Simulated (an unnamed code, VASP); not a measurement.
# WSe2: VASP beside the unnamed code, part 2 of 2

Wanted: the spread between two codes on one cell, functional and k mesh. Of the first pair: The structure shown is the start of the unnamed-code relaxation below; VASP solves that cell, so the two are compared at the walk's first step.

VASP 6.6.1 and the unnamed code.

So far. Step 7 (VASP: single point, PBE, cell relaxed in part, pair 2): The run ends at a pressure of -0.34 GPa, with forces up to 0.049 eV/Å.

## Step 8: Differences

What differs besides the data sets and the points named for the pairs above, as far as they apply: the data sets hold 92 valence electrons in the unnamed code (on its PAW soft_1 files) and 36 in VASP; the cutoff is 420 eV in the unnamed code and 600 eV in VASP; the unnamed code's pressure holds a Pulay correction, VASP's none. Total energies have different zeros and are not compared.

Both answers:

```
              quantity  unnamed  VASP  difference
        pressure (GPa)    0.03  -0.34       +0.37
gap on the k mesh (eV)   1.526  1.513      +0.013
```

Forces (eV/Å; atoms numbered as in POSCAR):

```
atom      unnamed x, y, z          VASP x, y, z
  W1  0.000, 0.000, 0.000   0.000, 0.000, 0.000
  W2  0.000, 0.000, 0.000   0.000, 0.000, 0.000
 Se3  0.000, 0.000, 0.000   0.000, 0.000, 0.049
 Se4  0.000, 0.000, 0.000   0.000, 0.000, 0.049
 Se5  0.000, 0.000, 0.000  0.000, 0.000, -0.049
 Se6  0.000, 0.000, 0.000  0.000, 0.000, -0.049
```

The forces differ by 23 meV/Å r.m.s., where the r.m.s. force is 0.000 eV/Å in the unnamed code and 0.023 eV/Å in VASP: the atoms lie near their places of rest in the unnamed code, so a percentage would say little (all taken over all components). A gap on the mesh is an upper bound, since the band edges may lie between its points; neither run holds spin-orbit coupling, which can move the band edges of a compound of W.

## Step 9: unnamed code: relaxation, PBE

The two programs are compared at the cell with which this relaxation starts, whose forces are those of its first step. The cell compared in this pair holds 147.73 Å³, against 143.36 Å³ for the pair before.

The structure compared here is the start of the unnamed-code relaxation; VASP solves that cell, so the two are compared at the walk's first step.

Contents of input.yaml:

```yaml
crystal:
  lattice:
    - [3.3372123516, 0.0, 0.0]
    - [-1.6686061758, 2.8901106743, 0.0]
    - [0.0, 0.0, 15.3168911842]
  atoms:
    - { symbol: W, position: [0.3333333333, 0.6666666667, 0.25] }
    - { symbol: W, position: [0.6666666667, 0.3333333333, 0.75] }
    - { symbol: Se, position: [0.3333333333, 0.6666666667, 0.6398877314] }
    - { symbol: Se, position: [0.6666666667, 0.3333333333, 0.1398877314] }
    - { symbol: Se, position: [0.3333333333, 0.6666666667, 0.8601122686] }
    - { symbol: Se, position: [0.6666666667, 0.3333333333, 0.3601122686] }
kpoints:
  mp_grid: { grid: [9, 9, 2] }
hamiltonian:
  xc: pbe
  pseudopotentials: { kind: paw, paw: { folder: soft_1 } }
scf:
  occupations: { method: fixed }
output:
  forces: true
  stress: true
  eigenvalues: true
relax:
  adjacent_minimum: "off"
  f_tol: 0.001
  max_steps: 60
  cell: { stress_tol: 0.01, fix: [volume] }
```

Started as:

```console
> dft run input.yaml --threads 4 --pin off --max-ram 15360MiB --backend cpu --events-out ev --progress --plain --runs-dir out
```

Numbers of over 12 decimals in the logs are rounded to 6 here.

Log:

```text
[...]
Crystal: 6 atoms, lattice volume = 147.730 Å³
Basis set: ecut = 420 eV, 2967 PW (Γ), exchange–correlation on 48×48×216 points (8 copies of the dense FFT grid, shifted against one another)
Bands: 56, of which v1, the nominal top of the filled ones, is band 46 counted from 1 (45 counted from 0)
Symmetry: 24 space group operations
[...]
k-points: 24 of 162
[...]
cell:  # Å, volume = 147.7301 Å³
    - [3.320994, 0.0, 0]
    - [-1.660497, 2.876065, 0]
    - [0, 0, 15.466857]
  atoms:
    - { symbol: W, position: [0.333333, 0.666667, 0.25] }
    - { symbol: W, position: [0.666667, 0.333333, 0.75] }
    - { symbol: Se, position: [0.333333, 0.666667, 0.641502] }
    - { symbol: Se, position: [0.666667, 0.333333, 0.141502] }
    - { symbol: Se, position: [0.333333, 0.666667, 0.858498] }
    - { symbol: Se, position: [0.666667, 0.333333, 0.358498] }
[key lines of the parts left out:]
SCF converged after 9 iterations
Free energy (F): -42651.563362 eV
Fermi energy:    9.221162 eV
P = ⅓ Tr σ = -0.0217 GPa (-0.217 kbar)
```

Run time: 12 s. Hardware: 4 threads of Intel Xeon 6975P-C (Granite Rapids), shared host; peak memory 0.65 GiB.

## Step 10: VASP: single point, PBE, start cell, pair 3

The same cell, functional and mesh now go to VASP, with its own data sets.

Contents of INCAR:

```
SYSTEM = WSe2
PREC = Accurate
ENCUT = 520
EDIFF = 1E-06
NELM = 120
ISMEAR = 0
SIGMA = 0.01
LREAL = .FALSE.
ALGO = Normal
GGA = PE
NBANDS = 24
LASPH = .TRUE.
LORBIT = 11
LWAVE = .FALSE.
LCHARG = .FALSE.
ISIF = 2
GGA_COMPAT = .FALSE.
EFERMI = MIDGAP
KPAR = 2
```

Contents of POSCAR:

```
WSe2
1.0
    3.3372120000      0.0000000000      0.0000000000
   -1.6686060000      2.8901110000      0.0000000000
    0.0000000000      0.0000000000     15.3168910000
W Se
2 4
Direct
    0.3333331603      0.6666664937      0.2500000000
    0.6666664937      0.3333331603      0.7500000000
    0.3333331603      0.6666664937      0.6398877390
    0.6666664937      0.3333331603      0.1398877390
    0.3333331603      0.6666664937      0.8601122610
    0.6666664937      0.3333331603      0.3601122611
```

Contents of KPOINTS:

```
Automatic mesh
0
Gamma
9 9 2
0 0 0
```

The projector-augmented-wave data sets are W and Se (PBE family, release 64).

Started as:

```console
> mpirun -np 2 vasp_std
```

Log:

```text
[... set-up lines as in an earlier step ...]
 entering main loop
       N       E                     dE             d eps       ncg     rms          rms(c)
DAV:   1     0.195685612276E+03    0.19569E+03   -0.15177E+04  1152   0.128E+03
DAV:   2    -0.287454192367E+02   -0.22443E+03   -0.21673E+03  1600   0.254E+02
DAV:   3    -0.452222224642E+02   -0.16477E+02   -0.16365E+02  1544   0.694E+01
DAV:   4    -0.455593871877E+02   -0.33716E+00   -0.33627E+00  1560   0.105E+01
[...]
DAV:  13    -0.433448605235E+02   -0.24423E-04   -0.55924E-05  1544   0.406E-02    0.694E-03
DAV:  14    -0.433448629486E+02   -0.24250E-05   -0.69327E-06  1448   0.147E-02    0.588E-03
DAV:  15    -0.433448632062E+02   -0.25766E-06   -0.66863E-07   984   0.538E-03
   1 F= -.43344863E+02 E0= -.43344863E+02  d E =0.000000E+00
```

OUTCAR, selected parts (step 10):

```text
  Total       -1.7724683     -1.7724690     -1.9894614      0.0000000      0.0000000     -0.0000000
  in kB      -19.2229532    -19.2229616    -21.5763096      0.0000000      0.0000000     -0.0000000
  external PRESSURE =     -20.0074081 kB  Pullay stress =       0.0000000 kB

 POSITION                                       TOTAL-FORCE (eV/Angst)
 -----------------------------------------------------------------------------------
     -0.00000      1.92674      3.82922        -0.000000     -0.000000     -0.000000
      1.66861      0.96337     11.48767        -0.000000      0.000000     -0.000000
     -0.00000      1.92674      9.80109         0.000000     -0.000000      0.291608
      1.66861      0.96337      2.14265        -0.000000      0.000000      0.291608
     -0.00000      1.92674     13.17425         0.000000     -0.000000     -0.291608
      1.66861      0.96337      5.51580        -0.000000     -0.000000     -0.291608
 -----------------------------------------------------------------------------------
    total drift:                                0.000432      0.000748     -0.000001

  FREE ENERGIE OF THE ION-ELECTRON SYSTEM (eV)
  ---------------------------------------------------
  free  energy   TOTEN  =       -43.3448632062 eV

  energy  without entropy=      -43.3448632062  energy(sigma->0) =      -43.34486321

[... 1 part as in an earlier step ...]

[... 2 further parts left out ...]
[key lines of the parts left out:]
E-fermi :   3.9828
```

The run ends at a pressure of -2.00 GPa, with forces up to 0.29 eV/Å.

## Step 11: Differences

What differs besides the data sets and the points named for the pairs above, as far as they apply: the data sets hold 92 valence electrons in the unnamed code (on its PAW soft_1 files) and 36 in VASP. Total energies have different zeros and are not compared.

Forces (eV/Å; atoms numbered as in POSCAR):

```
atom       unnamed x, y, z          VASP x, y, z
  W1   0.000, 0.000, 0.000   0.000, 0.000, 0.000
  W2   0.000, 0.000, 0.000   0.000, 0.000, 0.000
 Se3   0.000, 0.000, 0.238   0.000, 0.000, 0.292
 Se4   0.000, 0.000, 0.238   0.000, 0.000, 0.292
 Se5  0.000, 0.000, -0.238  0.000, 0.000, -0.292
 Se6  0.000, 0.000, -0.238  0.000, 0.000, -0.292
```

The forces differ by 25 meV/Å r.m.s., which is 18.2 % of the r.m.s. force of 0.137 eV/Å (both taken over all components).

## Step 12: Results

```json
{"r.m.s. force difference (single point, PBE, start cell, pair 1)": "21 meV/Å", "r.m.s. force difference (single point, PBE, cell relaxed in part, pair 2)": "23 meV/Å", "r.m.s. force difference (single point, PBE, start cell, pair 3)": "25 meV/Å"}
```

**Reading.** The r.m.s. force difference is 25 meV/Å (single point, PBE, start cell, pair 3), beyond the 12 meV/Å picked in this series as the mark of a large difference. The data sets hold unlike numbers of valence electrons (92 in the unnamed code and 36 in VASP), so part of the differences may come from the potentials. Single point, PBE, start cell, pair 1, VASP with the data sets W and Se_sv_GW and a cutoff of 620 eV: r.m.s. force difference goes from 21 to 35 meV/Å. What causes the difference of the single point, PBE, cell relaxed in part, pair 2 pair stays open here. What causes the difference of the single point, PBE, start cell, pair 3 pair stays open here. 1 further pair of this series is not shown here. Such differences can come from data sets, numerical settings and the points named under the comparisons, not from the functional's error against experiment.

[Lines on the potential files, build, host, timing and source positions are cut from VASP's logs without a mark.]

[Logs are printed without paths, hosts, clocks, repeated set-up lines and the standing remarks that a program may print on its own settings, such as how far it seeks lower states.]

[Hosts, paths, dates, database ids (printed as entryN), source tags and the programs' standing remarks are cut or masked in the printed files.]

[VASP runs that did not converge can be left out without a line of their own.]
